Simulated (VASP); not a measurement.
Here is a VASP 6.6.1 calculation.

File INCAR:

```
SYSTEM = La2MgAl3
PREC = Accurate
ENCUT = 520
EDIFF = 1E-6
ISMEAR = 0
SIGMA = 0.05
LREAL = .FALSE.
LASPH = .TRUE.
NELM = 100
ALGO = Normal
ISIF = 2
LWAVE = .FALSE.
LCHARG = .TRUE.
GGA = PS
LELF = .TRUE.
LVHAR = .TRUE.
NBANDS = 26
```

Contents of KPOINTS:

```
Automatic mesh
0
G
  6 6 6
  0 0 0
```

The input POSCAR:

```
La2MgAl3
1.0
    2.9101740918      1.6801897953      4.6648480762
   -2.9101740918      1.6801897953      4.6648480762
    0.0000000000     -3.3603795905      4.6648480762
Al La Mg
3 2 1
Direct
    0.0000000000      0.5000000000      0.0000000000
    0.5000000000      0.0000000000      0.0000000000
    0.0000000000      0.0000000000      0.5000000000
    0.6197394446      0.6197394446      0.6197394446
    0.3802605554      0.3802605554      0.3802605554
    0.0000000000      0.0000000000      0.0000000000
```

Potentials or basis: VASP PAW PBE potentials, release 64 (Al, La, Mg).

Run with:

```sh
$ cat potpaw_PBE.64/Al/POTCAR potpaw_PBE.64/La/POTCAR potpaw_PBE.64/Mg/POTCAR > POTCAR
$ mpirun -np 1 vasp_std > vasp.out
```

(1) Predict the band gap on the k mesh.

(2) Predict the pressure.

## Answers

(1) zero (an odd number of electrons rules out a gap without spin polarisation).

(2) 0.0 GPa.

Caveat: the PAW data sets were made with another functional, which shifts forces and pressure a little; spin-orbit coupling is left out, which moves the levels of the heavy elements.

The PBEsol single point behind this (6 atoms in its input) took 2 min of wall time on one MPI rank of Intel Xeon 6975P-C (Granite Rapids). The host was shared, so the time is rough.
